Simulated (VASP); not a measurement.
# NaTl3F6 (Fm-3m) in VASP: single point with r2SCAN

Aim: the single point of NaTl3F6 with r2SCAN.

Program: VASP 6.6.1. These are calculated values, not measurements. Logs are shortened: lines on timing, memory, paths and dates and some standing lists are left out, and cuts for length are marked.

### Step 1. The cell of the first run

Symmetry: Fm-3m, No. 225, cubic system. The conventional cell has a = 8.773 Å, b = 8.773 Å, c = 8.773 Å, α = 90.00°, β = 90.00°, γ = 90.00°. Within 2.9 Å of Na (site symmetry m-3m) lie 6 F at 2.23 Å. Within 4.1 Å of Tl (site symmetry -43m) lie 12 F at 3.10 Å and 4 Na at 3.80 Å and 4 Tl at 3.80 Å. Tl (site symmetry m-3m) has 6 F at 2.16 Å within 2.9 Å. F (site symmetry 4mm) has 1 Tl at 2.16 Å and 1 Na at 2.23 Å within 2.9 Å.

### Step 2. Single point, r2SCAN

The input, POSCAR:

```
NaTl3F6
1.0
    0.0000000000      4.3862508846      4.3862508846
    4.3862508846      0.0000000000      4.3862508846
    4.3862508846      4.3862508846      0.0000000000
Na Tl F
1 3 6
Direct
    0.0000000000      0.0000000000      0.0000000000
    0.2500000000      0.2500000000      0.2500000000
    0.7500000000      0.7500000000      0.7500000000
    0.5000000000      0.5000000000      0.5000000000
    0.7463343964      0.2536656036      0.2536656036
    0.2536656036      0.7463343964      0.7463343964
    0.2536656036      0.7463343964      0.2536656036
    0.7463343964      0.2536656036      0.7463343964
    0.2536656036      0.2536656036      0.7463343964
    0.7463343964      0.7463343964      0.2536656036
```

The input, INCAR.step1:

```
ALGO = Normal
EDIFF = 1E-4
ENCUT = 520
GGA = PE
ISMEAR = 0
LASPH = T
LCHARG = F
LREAL = F
LWAVE = T
NBANDS = 55
NELM = 100
PREC = Accurate
SIGMA = 0.02
```

The input, INCAR.step2:

```
ALGO = Normal
EDIFF = 1E-7
ENCUT = 520
ISIF = 2
ISMEAR = 0
ISTART = 1
LASPH = T
LCHARG = F
LMIXTAU = T
LREAL = F
LWAVE = F
METAGGA = R2SCAN
NBANDS = 55
NELM = 100
PREC = Accurate
SIGMA = 0.02
```

The input, KPOINTS:

```
k-points
0
Gamma
  6 6 6
```

Potentials or basis: VASP PAW PBE potentials, release 64 (Na_pv, Tl_d, F).

Launch:

```bash
$ cat potpaw_PBE.64/Na_pv/POTCAR potpaw_PBE.64/Tl_d/POTCAR potpaw_PBE.64/F/POTCAR > POTCAR
$ cp INCAR.step1 INCAR
$ mpirun -np 1 vasp_std > vasp.out
$ cp INCAR.step2 INCAR
$ mpirun -np 1 vasp_std > vasp.out
```

OUTCAR:

```text
EDIFF = 1E-7
   ENCUT = 520
   ISIF = 2
   ISMEAR = 0
   ISTART = 1
   LASPH = T
   LREAL = F
   METAGGA = R2SCAN
   NELM = 100
   PREC = Accurate

 ion  position               nearest neighbor table
   1  0.000  0.000  0.000-   5 2.23   6 2.23   7 2.23   8 2.23   9 2.23  10 2.23
   2  0.250  0.250  0.250-   4 3.80   4 3.80   4 3.80   4 3.80
   3  0.750  0.750  0.750-   4 3.80   4 3.80   4 3.80   4 3.80
   4  0.500  0.500  0.500-   5 2.16   6 2.16   7 2.16   8 2.16   9 2.16  10 2.16   2 3.80   3 3.80
                             2 3.80   2 3.80   2 3.80   3 3.80   3 3.80   3 3.80
   5  0.746  0.254  0.254-   4 2.16   1 2.23
   6  0.254  0.746  0.746-   4 2.16   1 2.23
   7  0.254  0.746  0.254-   4 2.16   1 2.23
   8  0.746  0.254  0.746-   4 2.16   1 2.23
   9  0.254  0.254  0.746-   4 2.16   1 2.23
  10  0.746  0.746  0.254-   4 2.16   1 2.23

  LATTYP: Found a face centered cubic cell.
 ALAT       =     8.7725017692

  Lattice vectors:

 A1 = (   0.0000000000,   4.3862508846,   4.3862508846)
 A2 = (   4.3862508846,   0.0000000000,   4.3862508846)
 A3 = (   4.3862508846,   4.3862508846,   0.0000000000)

Analysis of symmetry for initial positions (statically):
=====================================================================
 Subroutine PRICEL returns:
 Original cell was already a primitive cell.

 Routine SETGRP: Setting up the symmetry group for a
 face centered cubic supercell.

 Subroutine GETGRP returns: Found 48 space group operations
 (whereof 48 operations were pure point group operations)
 out of a pool of 48 trial point group operations.

The static configuration has the point symmetry O_h .

Analysis of symmetry for dynamics (positions and initial velocities):
=====================================================================
 Subroutine PRICEL returns:
 Original cell was already a primitive cell.

 Routine SETGRP: Setting up the symmetry group for a
 face centered cubic supercell.

 Subroutine GETGRP returns: Found 48 space group operations
 (whereof 48 operations were pure point group operations)
 out of a pool of 48 trial point group operations.

The dynamic configuration has the point symmetry O_h .

 Subroutine INISYM returns: Found 48 space group operations
 (whereof 48 operations are pure point group operations),
[... 108 lines left out ...]
   NFREE  =      0    steps in history (QN), initial steepest desc. (CG)
   ISIF   =      2    stress and relaxation
   ISYM   =      2    0-nonsym 1-usesym 2-fastsym
   POTIM  = 0.5000    time-step for ionic-motion
   TEBEG  =    0.0;   TEEND  =   0.0 temperature during run
   PSTRESS=    0.0 pullay stress
   NELECT =      88.0000    total number of electrons
   NUPDOWN=      -1.0000    fix difference up-down
   EMIN   =  10.00;   EMAX   =-10.00  energy-range for DOS
   EFERMI =   0.00;   METHOD = LEGACY
   ISMEAR =     0;   SIGMA  =   0.02  broadening in eV -4-tet -1-fermi 0-gaus
   EFERMI_NEDOS =   21; number of points for ismear=-14 and -15
   IALGO  =     38    algorithm
   IMIX   =      4    mixing-type and parameters
     AMIX     =   0.40;   BMIX     =  1.00
     AMIX_MAG =   1.60;   BMIX_MAG =  1.00
  volume/ion in A,a.u.               =      16.88       113.90
  Fermi-wavevector in a.u.,A,eV,Ry     =   1.317647  2.489991 23.622331  1.736192
  Thomas-Fermi vector in A             =   2.447673
   LORBIT       =      0    0 simple, 1 ext, 2 COOP (PROOUT), +10 PAW based schemes
   METAGGA = R2SCAN    functional components
   LHFCALC =     F    Hartree Fock is set to
   AEXX    =    0.0000 exact exchange contribution
   IVDW    =     0    specifies the selected vdW correction
   LEPSILON=     F    determine dielectric tensor
   LRPA    =     F    only Hartree local field effects (RPA)
 non-spin polarized calculation
 Gauss-broadening in eV      SIGMA  =   0.02
  energy-cutoff  :      520.00
  volume of cell :      168.78
 maximum number of plane-waves:      4573
 NGX is ok and might be reduce to    48
   NGX = 23   NGY = 23   NGZ = 23

 number of electron      87.9999999 magnetization

 Free energy of the ion-electron system (eV)
  ---------------------------------------------------
  ext. energy  EPLUGINS =         0.00000000
  ---------------------------------------------------
  free energy    TOTEN  =      -203.77513641 eV

  energy without entropy =     -203.77513641  energy(sigma->0) =     -203.77513641

 E-fermi :   0.1261     XC(G=0):  -9.9893

 val. band max:        0.0298522963   @ k =   0.5000   0.5000   0.0000
 cond. band min:       4.0663351529   @ k =   0.5000   0.5000   0.0000
 fundamental gap:      4.0364828565
 Fermi energy:         0.1261253902

 k-point     1 :       0.0000    0.0000    0.0000
  band No.  band energies     occupation
      1     -21.8182      2.00000
      2     -21.5868      2.00000
      3     -21.5868      2.00000
      4     -21.5868      2.00000
      5     -21.5137      2.00000
      6     -21.5137      2.00000
[... 917 lines left out ...]
     54      12.3232      0.00000
     55      13.2474      0.00000

------------------------ aborting loop because EDIFF is reached ----------------------------------------

  FORCE on cell =-STRESS in cart. coord.  units (eV):
  Direction    XX          YY          ZZ          XY          YZ          ZX
  --------------------------------------------------------------------------------------
  -------------------------------------------------------------------------------------
  Total        0.0118501      0.0118501      0.0118501     -0.0000000      0.0000000      0.0000000
  in kB        0.1124923      0.1124923      0.1124923     -0.0000000      0.0000000      0.0000000
  external PRESSURE =       0.1124923 kB  Pullay stress =       0.0000000 kB

 VOLUME and BASIS-vectors are now :
 -----------------------------------------------------------------------------
  energy-cutoff  :      520.00
  volume of cell :      168.78
      direct lattice vectors                 reciprocal lattice vectors
     0.000000000  4.386250885  4.386250885    -0.113992567  0.113992567  0.113992567
     4.386250885  0.000000000  4.386250885     0.113992567 -0.113992567  0.113992567
     4.386250885  4.386250885  0.000000000     0.113992567  0.113992567 -0.113992567

 POSITION                                       TOTAL-FORCE (eV/Angst)
 -----------------------------------------------------------------------------------
      0.00000      0.00000      0.00000         0.000000     -0.000000      0.000000
      2.19313      2.19313      2.19313         0.000000      0.000000      0.000000
      6.57938      6.57938      6.57938        -0.000000     -0.000000     -0.000000
      4.38625      4.38625      4.38625         0.000000      0.000000     -0.000000
      2.22528      4.38625      4.38625        -0.083610      0.000000      0.000000
      6.54722      4.38625      4.38625         0.083610      0.000000      0.000000
      4.38625      2.22528      4.38625         0.000000     -0.083610      0.000000
      4.38625      6.54722      4.38625         0.000000      0.083610      0.000000
      4.38625      4.38625      2.22528         0.000000      0.000000     -0.083610
      4.38625      4.38625      6.54722         0.000000      0.000000      0.083610
 -----------------------------------------------------------------------------------
    total drift:                                0.000000      0.000000      0.000000

  FREE ENERGIE OF THE ION-ELECTRON SYSTEM (eV)
  ---------------------------------------------------
  free  energy   TOTEN  =      -203.7751364120 eV

  energy  without entropy=     -203.7751364120  energy(sigma->0) =     -203.77513641
```

Wall time 21 min (1 thread of Intel Xeon 8259CL, shared host); peak memory 0.44 GiB.

What came out:

| Property | Result |
| --- | --- |
| Free energy | -203.7751 eV |
| Pressure | 0.0 GPa |
| Largest force | 0.084 eV/Å |
| Band gap on the k mesh | 4.04 eV |

Forces on the atoms (eV/Å):
```
Na   0.000  0.000  0.000
Tl   0.000  0.000  0.000
Tl   0.000  0.000  0.000
Tl   0.000  0.000  0.000
F   -0.084  0.000  0.000
F    0.084  0.000  0.000
F    0.000 -0.084  0.000
F    0.000  0.084  0.000
F    0.000  0.000 -0.084
F    0.000  0.000  0.084
```

Caveat: the PAW data sets were made with another functional, which shifts forces and pressure a little; spin-orbit coupling is left out, which moves the levels of the heavy elements.
